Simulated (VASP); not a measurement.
Mg8IF15 (a cell with a defect), 24 atoms in the cell. The cell holds a defect, 24 atoms: a = 7.089 Å, b = 7.089 Å, c = 7.089 Å, α = 60.00°, β = 60.00°, γ = 60.00°. 

* Program: VASP 6.6.1
* Task: electric field gradients
* Functional: PBE
* Potentials or basis: VASP PAW PBE potentials, release 64 (Mg, I, F)
* Cutoff: 520 eV
* k mesh: 3 × 3 × 3
* Occupations: fermi-dirac, width 0.01 eV
* Spin: no spin polarisation
* Dipole correction: no
* Further INCAR settings: LREAL = Auto; ALGO = Fast; EDIFF = 1e-08; NBANDS = 82

Potentials or basis: VASP PAW PBE potentials, release 64 (Mg, I, F).

Launch:

```bash
$ cat potpaw_PBE.64/Mg/POTCAR potpaw_PBE.64/I/POTCAR potpaw_PBE.64/F/POTCAR > POTCAR
$ mpirun -np 1 vasp_std > vasp.out
```

Hardware: 1 thread of Intel(R) Xeon(R) Platinum 8488C (Sapphire Rapids), on a shared host.

Question: How long does it take, and how much memory?

Answer: Run time: 6.4 min on 1 thread of Intel(R) Xeon(R) Platinum 8488C (Sapphire Rapids), on a shared host, peak memory 0.43 GiB. Counts: scf iterations 21, k points 6.
